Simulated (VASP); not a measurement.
# MoW in VASP: a series of runs

The runs below take MoW through single point, with PBE.

Program: VASP 6.6.1. These are calculated values, not measurements. Logs are shortened: lines on timing, memory, paths and dates and some standing lists are left out, and cuts for length are marked.

**1. The cell of the first run**

The structure is cubic, space group Pm-3m (No. 221). Conventional cell: a = 3.171 Å, b = 3.171 Å, c = 3.171 Å, α = 90.00°, β = 90.00°, γ = 90.00°. Within 3.6 Å of Mo (site symmetry m-3m) lie 8 W at 2.75 Å and 6 Mo at 3.17 Å. W (site symmetry m-3m) has 8 Mo at 2.75 Å and 6 W at 3.17 Å within 3.6 Å.

The cell was generated, and may not be a known phase.

**2. Single point, PBE, collinear spin**

INCAR reads:

```
SYSTEM = MoW
PREC = Accurate ; ENCUT = 500
EDIFF = 1E-6 ; ISMEAR = 0
SIGMA = 0.1 ; LREAL = .FALSE.
LASPH = .TRUE. ; NELM = 200
ALGO = Normal ; ISIF = 2
LWAVE = .FALSE. ; LCHARG = .FALSE.
ISPIN = 2 ; MAGMOM = 1 0
LORBIT = 11 ; LMAXMIX = 4
GGA = PE ; NBANDS = 25
GGA_COMPAT = .FALSE.
```

KPOINTS reads:

```
regular mesh
0
G
  6 6 6
  0 0 0
```

POSCAR reads:

```
MoW
1.0
    3.1707312527      0.0000000000      0.0000000000
    0.0000000000      3.1707312527      0.0000000000
    0.0000000000      0.0000000000      3.1707312527
Mo W
1 1
Direct
    0.0000000000      0.0000000000      0.0000000000
    0.5000000000      0.5000000000      0.5000000000
```

Potentials or basis: VASP PAW PBE potentials, release 64 (Mo_sv, W_sv).

Run with:

```console
> cat potpaw_PBE.64/Mo_sv/POTCAR potpaw_PBE.64/W_sv/POTCAR > POTCAR
> mpirun -np 1 vasp_std > vasp.out
```

OUTCAR:

```text
SYSTEM = MoW
   PREC = Accurate
   ENCUT = 500
   EDIFF = 1E-6
   ISMEAR = 0
   LREAL = .FALSE.
   LASPH = .TRUE.
   NELM = 200
   ISIF = 2
   ISPIN = 2
   LORBIT = 11
   GGA = PE

 ion  position               nearest neighbor table
   1  0.000  0.000  0.000-   2 2.75   2 2.75   2 2.75   2 2.75   2 2.75   2 2.75   2 2.75   2 2.75

   2  0.500  0.500  0.500-   1 2.75   1 2.75   1 2.75   1 2.75   1 2.75   1 2.75   1 2.75   1 2.75

  LATTYP: Found a simple cubic cell.
 ALAT       =     3.1707312527

  Lattice vectors:

 A1 = (   3.1707312527,   0.0000000000,   0.0000000000)
 A2 = (   0.0000000000,   3.1707312527,   0.0000000000)
 A3 = (   0.0000000000,   0.0000000000,   3.1707312527)

Analysis of symmetry for initial positions (statically):
=====================================================================
 Subroutine PRICEL returns:
 Original cell was already a primitive cell.

 Routine SETGRP: Setting up the symmetry group for a
 simple cubic supercell.

 Subroutine GETGRP returns: Found 48 space group operations
 (whereof 48 operations were pure point group operations)
 out of a pool of 48 trial point group operations.

The static configuration has the point symmetry O_h .

Analysis of symmetry for dynamics (positions and initial velocities):
=====================================================================
 Subroutine PRICEL returns:
 Original cell was already a primitive cell.

 Routine SETGRP: Setting up the symmetry group for a
 simple cubic supercell.

 Subroutine GETGRP returns: Found 48 space group operations
 (whereof 48 operations were pure point group operations)
 out of a pool of 48 trial point group operations.

The dynamic configuration has the point symmetry O_h .

Analysis of structural, dynamic, and magnetic symmetry:
=====================================================================
 Subroutine PRICEL returns:
 Original cell was already a primitive cell.

 Routine SETGRP: Setting up the symmetry group for a
 simple cubic supercell.

 Subroutine GETGRP returns: Found 48 space group operations
 (whereof 48 operations were pure point group operations)
 out of a pool of 48 trial point group operations.

The overall configuration has the point symmetry O_h .

 Subroutine INISYM returns: Found 48 space group operations
 (whereof 48 operations are pure point group operations),
 and found     1 'primitive' translations

----------------------------------------------------------------------------------------

                                     Primitive cell

  volume of cell :      31.8771

  direct lattice vectors                    reciprocal lattice vectors
     3.170731253  0.000000000  0.000000000     0.315384661  0.000000000  0.000000000
     0.000000000  3.170731253  0.000000000     0.000000000  0.315384661  0.000000000
     0.000000000  0.000000000  3.170731253     0.000000000  0.000000000  0.315384661

  length of vectors
     3.170731253  3.170731253  3.170731253     0.315384661  0.315384661  0.315384661

  position of ions in fractional coordinates (direct lattice)
     0.000000000  0.000000000  0.000000000
     0.500000000  0.500000000  0.500000000

  ion indices of the primitive-cell ions
   primitive index   ion index
                 1           1
                 2           2

----------------------------------------------------------------------------------------

 KPOINTS: regular mesh

Automatic generation of k-mesh.
 Grid dimensions read from file:
 generate k-points for:    6    6    6

 Generating k-lattice:

  Cartesian coordinates                     Fractional coordinates (reciprocal lattice)
     0.052564110  0.000000000  0.000000000     0.166666667  0.000000000  0.000000000
     0.000000000  0.052564110  0.000000000     0.000000000  0.166666667  0.000000000
     0.000000000  0.000000000  0.052564110     0.000000000  0.000000000  0.166666667

  Length of vectors
     0.052564110  0.052564110  0.052564110

  Shift w.r.t. Gamma in fractional coordinates (k-lattice)
     0.000000000  0.000000000  0.000000000

 Subroutine IBZKPT returns following result:
 ===========================================

 Found     20 irreducible k-points:

 Following reciprocal coordinates:
            Coordinates               Weight
  0.000000  0.000000  0.000000      1.000000
  0.166667  0.000000  0.000000      6.000000
  0.333333  0.000000  0.000000      6.000000
  0.500000  0.000000  0.000000      3.000000
  0.166667  0.166667  0.000000     12.000000
  0.333333  0.166667  0.000000     24.000000
[... 12 lines left out ...]
  0.500000  0.500000  0.333333      6.000000
  0.500000  0.500000  0.500000      1.000000
   k-points           NKPTS =     20   k-points in BZ     NKDIM =     20   number of bands    NBANDS=     25
   number of dos      NEDOS =    301   number of ions     NIONS =      2
   total plane-waves  NPLWV =  13824
   dimension x,y,z NGX =    24 NGY =   24 NGZ =   24
   dimension x,y,z NGXF=    48 NGYF=   48 NGZF=   48
   ions per type =               1   1
   NGX,Y,Z   is equivalent  to a cutoff of  12.58, 12.58, 12.58 a.u.
   NGXF,Y,Z  is equivalent  to a cutoff of  25.17, 25.17, 25.17 a.u.
 SYSTEM =  MoW
   PREC   = accura    normal or accurate (medium, high low for compatibility)
   ISTART =      0    job   : 0-new  1-cont  2-samecut
   ICHARG =      2    charge: 1-file 2-atom 10-const
   ISPIN  =      2    spin polarized calculation?
   LNONCOLLINEAR =      F non collinear calculations
   LSORBIT =      F    spin-orbit coupling
   LASPH  =      T    aspherical Exc in radial PAW
   ENCUT  =  500.0 eV  36.75 Ry    6.06 a.u.   5.78  5.78  5.78*2*pi/ulx,y,z
   NELM   =    200;   NELMIN=  2; NELMDL= -5     # of ELM steps
   EDIFF  = 0.1E-05   stopping-criterion for ELM
   LREAL  =      F    real-space projection
   EDIFFG = 0.1E-04   stopping-criterion for IOM
   NSW    =      0    number of steps for IOM
   IBRION =     -1    ionic relax: 0-MD 1-quasi-New 2-CG
   NFREE  =      0    steps in history (QN), initial steepest desc. (CG)
   ISIF   =      2    stress and relaxation
   ISYM   =      2    0-nonsym 1-usesym 2-fastsym
   POTIM  = 0.5000    time-step for ionic-motion
   TEBEG  =    0.0;   TEEND  =   0.0 temperature during run
   PSTRESS=    0.0 pullay stress
   NELECT =      28.0000    total number of electrons
   NUPDOWN=      -1.0000    fix difference up-down
   EMIN   =  10.00;   EMAX   =-10.00  energy-range for DOS
   EFERMI =   0.00;   METHOD = LEGACY
   ISMEAR =     0;   SIGMA  =   0.10  broadening in eV -4-tet -1-fermi 0-gaus
   EFERMI_NEDOS =   21; number of points for ismear=-14 and -15
   IALGO  =     38    algorithm
   IMIX   =      4    mixing-type and parameters
     AMIX     =   0.40;   BMIX     =  1.00
     AMIX_MAG =   1.60;   BMIX_MAG =  1.00
  volume/ion in A,a.u.               =      15.94       107.56
  Fermi-wavevector in a.u.,A,eV,Ry     =   1.567839  2.962786 33.444733  2.458119
  Thomas-Fermi vector in A             =   2.669959
   LORBIT       =     11    0 simple, 1 ext, 2 COOP (PROOUT), +10 PAW based schemes
   GGA     = PE    functional components
   LHFCALC =     F    Hartree Fock is set to
   AEXX    =    0.0000 exact exchange contribution
   IVDW    =     0    specifies the selected vdW correction
   LEPSILON=     F    determine dielectric tensor
   LRPA    =     F    only Hartree local field effects (RPA)
 spin polarized calculation
 Gauss-broadening in eV      SIGMA  =   0.10
  energy-cutoff  :      500.00
  volume of cell :       31.88
 maximum number of plane-waves:       840
 NGX is ok and might be reduce to    24
   NGX = 11   NGY = 11   NGZ = 11

 number of electron      28.0000003 magnetization       0.0003333

 number of electron      28.0000003 magnetization      -0.0000310

 Free energy of the ion-electron system (eV)
  ---------------------------------------------------
  ext. energy  EPLUGINS =         0.00000000
  ---------------------------------------------------
  free energy    TOTEN  =       -23.94128413 eV

  energy without entropy =      -23.93764019  energy(sigma->0) =      -23.93946216

 E-fermi :  11.8464     XC(G=0): -13.4477

 val. band max:       11.8440308343   @ k =   0.5000   0.5000   0.1667
 cond. band min:      12.0251440404   @ k =   0.5000   0.1667   0.0000
 fundamental gap:      0.1811132061
 Fermi energy:        11.8463987876

 spin component 1

 k-point     1 :       0.0000    0.0000    0.0000
  band No.  band energies     occupation
      1     -62.3537      1.00000
      2     -49.1587      1.00000
      3     -26.5145      1.00000
      4     -26.5145      1.00000
      5     -26.5145      1.00000
      6     -23.0900      1.00000
[... 17 lines left out ...]
     24      26.4753      0.00000
     25      26.4753      0.00000

 k-point     2 :       0.1667    0.0000    0.0000
  band No.  band energies     occupation
      1     -62.3514      1.00000
      2     -49.1550      1.00000
      3     -26.5558      1.00000
      4     -26.4978      1.00000
      5     -26.4978      1.00000
      6     -23.1730      1.00000
[... 17 lines left out ...]
     24      27.5280      0.00000
     25      27.5280      0.00000

 k-point     3 :       0.3333    0.0000    0.0000
  band No.  band energies     occupation
      1     -62.3467      1.00000
      2     -49.1474      1.00000
      3     -26.6370      1.00000
      4     -26.4640      1.00000
      5     -26.4640      1.00000
      6     -23.3364      1.00000
[... 440 lines left out ...]
 k-point    19 :       0.5000    0.5000    0.3333
  band No.  band energies     occupation
      1     -62.3292      1.00000
      2     -49.1086      1.00000
      3     -26.6755      1.00000
      4     -26.6755      1.00000
      5     -26.5905      1.00000
      6     -23.3352      1.00000
[... 17 lines left out ...]
     24      24.9181      0.00000
     25      24.9181      0.00000

 k-point    20 :       0.5000    0.5000    0.5000
  band No.  band energies     occupation
      1     -62.3272      1.00000
      2     -49.1038      1.00000
      3     -26.6448      1.00000
      4     -26.6448      1.00000
      5     -26.6448      1.00000
      6     -23.3674      1.00000
[... 17 lines left out ...]
     24      24.2552      0.00000
     25      24.2552      0.00000
 Fermi energy:        11.8463987876

 spin component 2

 k-point     1 :       0.0000    0.0000    0.0000
  band No.  band energies     occupation
      1     -62.3537      1.00000
      2     -49.1586      1.00000
      3     -26.5146      1.00000
      4     -26.5146      1.00000
      5     -26.5146      1.00000
      6     -23.0899      1.00000
[... 17 lines left out ...]
     24      26.4753      0.00000
     25      26.4753      0.00000

 k-point     2 :       0.1667    0.0000    0.0000
  band No.  band energies     occupation
      1     -62.3515      1.00000
      2     -49.1548      1.00000
      3     -26.5559      1.00000
      4     -26.4979      1.00000
      5     -26.4979      1.00000
      6     -23.1729      1.00000
[... 17 lines left out ...]
     24      27.5280      0.00000
     25      27.5280      0.00000

 k-point     3 :       0.3333    0.0000    0.0000
  band No.  band energies     occupation
      1     -62.3468      1.00000
      2     -49.1473      1.00000
      3     -26.6371      1.00000
      4     -26.4642      1.00000
      5     -26.4642      1.00000
      6     -23.3362      1.00000
[... 440 lines left out ...]
 k-point    19 :       0.5000    0.5000    0.3333
  band No.  band energies     occupation
      1     -62.3293      1.00000
      2     -49.1085      1.00000
      3     -26.6756      1.00000
      4     -26.6756      1.00000
      5     -26.5906      1.00000
      6     -23.3351      1.00000
[... 17 lines left out ...]
     24      24.9182      0.00000
     25      24.9182      0.00000

 k-point    20 :       0.5000    0.5000    0.5000
  band No.  band energies     occupation
      1     -62.3273      1.00000
      2     -49.1036      1.00000
      3     -26.6449      1.00000
      4     -26.6449      1.00000
      5     -26.6449      1.00000
      6     -23.3673      1.00000
[... 17 lines left out ...]
     24      24.2552      0.00000
     25      24.2552      0.00000

------------------------ aborting loop because EDIFF is reached ----------------------------------------

  FORCE on cell =-STRESS in cart. coord.  units (eV):
  Direction    XX          YY          ZZ          XY          YZ          ZX
  --------------------------------------------------------------------------------------
  -------------------------------------------------------------------------------------
  Total        0.1071454      0.1071454      0.1071454      0.0000000     -0.0000000      0.0000000
  in kB        5.3852478      5.3852478      5.3852478      0.0000000     -0.0000000      0.0000000
  external PRESSURE =       5.3852478 kB  Pullay stress =       0.0000000 kB

 VOLUME and BASIS-vectors are now :
 -----------------------------------------------------------------------------
  energy-cutoff  :      500.00
  volume of cell :       31.88
      direct lattice vectors                 reciprocal lattice vectors
     3.170731253  0.000000000  0.000000000     0.315384661  0.000000000  0.000000000
     0.000000000  3.170731253  0.000000000     0.000000000  0.315384661  0.000000000
     0.000000000  0.000000000  3.170731253     0.000000000  0.000000000  0.315384661

 POSITION                                       TOTAL-FORCE (eV/Angst)
 -----------------------------------------------------------------------------------
      0.00000      0.00000      0.00000         0.000000      0.000000      0.000000
      1.58537      1.58537      1.58537         0.000000      0.000000      0.000000
 -----------------------------------------------------------------------------------
    total drift:                                0.000000      0.000000     -0.000000

  FREE ENERGIE OF THE ION-ELECTRON SYSTEM (eV)
  ---------------------------------------------------
  free  energy   TOTEN  =       -23.9412841261 eV

  energy  without entropy=      -23.9376401925  energy(sigma->0) =      -23.93946216

 total charge

# of ion       s       p       d       tot
------------------------------------------
    1        2.364   6.219   3.949  12.532
    2        2.415   6.311   3.288  12.013
--------------------------------------------------
tot          4.779  12.530   7.237  24.545

 magnetization (x)

# of ion       s       p       d       tot
------------------------------------------
    1        0.000   0.000   0.000   0.000
    2       -0.000  -0.000  -0.000  -0.000
--------------------------------------------------
tot         -0.000   0.000  -0.000   0.000
```

It took 32 s on 1 thread of Intel Xeon 8481C, shared host; peak memory 0.16 GiB.

Results:

* Free energy: -23.9413 eV
* Pressure: 0.5 GPa
* Band gap on the k mesh: zero (filled and empty bands overlap)
* Net moment: 0.00 μB per cell
* Valence electrons inside the program's atomic spheres: Mo 12.53; W 12.01

Caveat: spin-orbit coupling is left out, which moves the levels of the heavy elements.

**3. Single point, PBE**

INCAR reads:

```
PREC     = Accurate       # precision mode
ENCUT    = 500            # plane-wave cutoff, eV
EDIFF    = 1E-6           # SCF threshold, eV
ISMEAR   = 0              # smearing method
SIGMA    = 0.1            # smearing width, eV
LREAL    = False          # projectors in reciprocal space
LASPH    = True           # aspherical terms in the spheres
NELM     = 120            # most SCF steps
ALGO     = Normal         # electronic algorithm
ISIF     = 2              # what is computed and relaxed
LWAVE    = False          # write WAVECAR
LCHARG   = False          # write CHGCAR
GGA      = PE             # functional
NBANDS   = 21             # bands
GGA_COMPAT= False
```

KPOINTS reads:

```
Automatic mesh
0
Gamma
  6 6 6
```

POSCAR reads:

```
MoW
1.0
    3.1708597889      0.0000000000      0.0000000000
    0.0000000000      3.1708597889      0.0000000000
    0.0000000000      0.0000000000      3.1704741805
Mo W
1 1
Direct
    0.0000000000      0.0000000000      0.0000000000
    0.5000000000      0.5000000000      0.5000000000
```

Potentials or basis: VASP PAW PBE potentials, release 64 (Mo_sv, W_sv).

Run with:

```console
> cat potpaw_PBE.64/Mo_sv/POTCAR potpaw_PBE.64/W_sv/POTCAR > POTCAR
> mpirun -np 1 vasp_std > vasp.out
```

Run time: 17 s. Hardware: 1 thread of Intel Xeon (Emerald Rapids), shared host; peak memory 0.15 GiB.

The run converged. Its results:

```yaml
Free_energy: -23.9413 eV
Pressure: 0.5 GPa
Band_gap_on_the_k_mesh: zero (bands 14 and 15 overlap by 1.51 eV)
```

Levels at points of the mesh, in eV from the Fermi level:
| k point | band 11 | band 12 | band 13 | band 14 | band 15 | band 16 | band 17 | band 18 |
| --- | --- | --- | --- | --- | --- | --- | --- | --- |
| (0.00, 0.00, 0.00) | -5.56 | -1.30 | -1.30 | -1.30 | 1.90 | 1.90 | 4.48 | 4.48 |
| (0.50, 0.00, 0.00) | -2.74 | -2.66 | -0.73 | -0.73 | -0.43 | -0.42 | 0.82 | 1.36 |
| (0.50, 0.50, 0.00) | -3.44 | -3.44 | 1.08 | 1.08 | 1.81 | 1.94 | 2.26 | 3.07 |
| (0.00, 0.00, 0.50) | -2.74 | -2.66 | -0.73 | -0.73 | -0.43 | -0.43 | 0.82 | 1.36 |
| (0.50, 0.00, 0.50) | -3.44 | -3.44 | 1.08 | 1.08 | 1.82 | 1.94 | 2.26 | 3.08 |
| (0.50, 0.50, 0.50) | -2.85 | -2.69 | -2.69 | -2.69 | 2.38 | 2.38 | 3.23 | 3.23 |

Caveat: spin-orbit coupling is left out, which moves the levels of the heavy elements.

The gap in the log of VASP goes by the Fermi energy; the results here count the filled bands.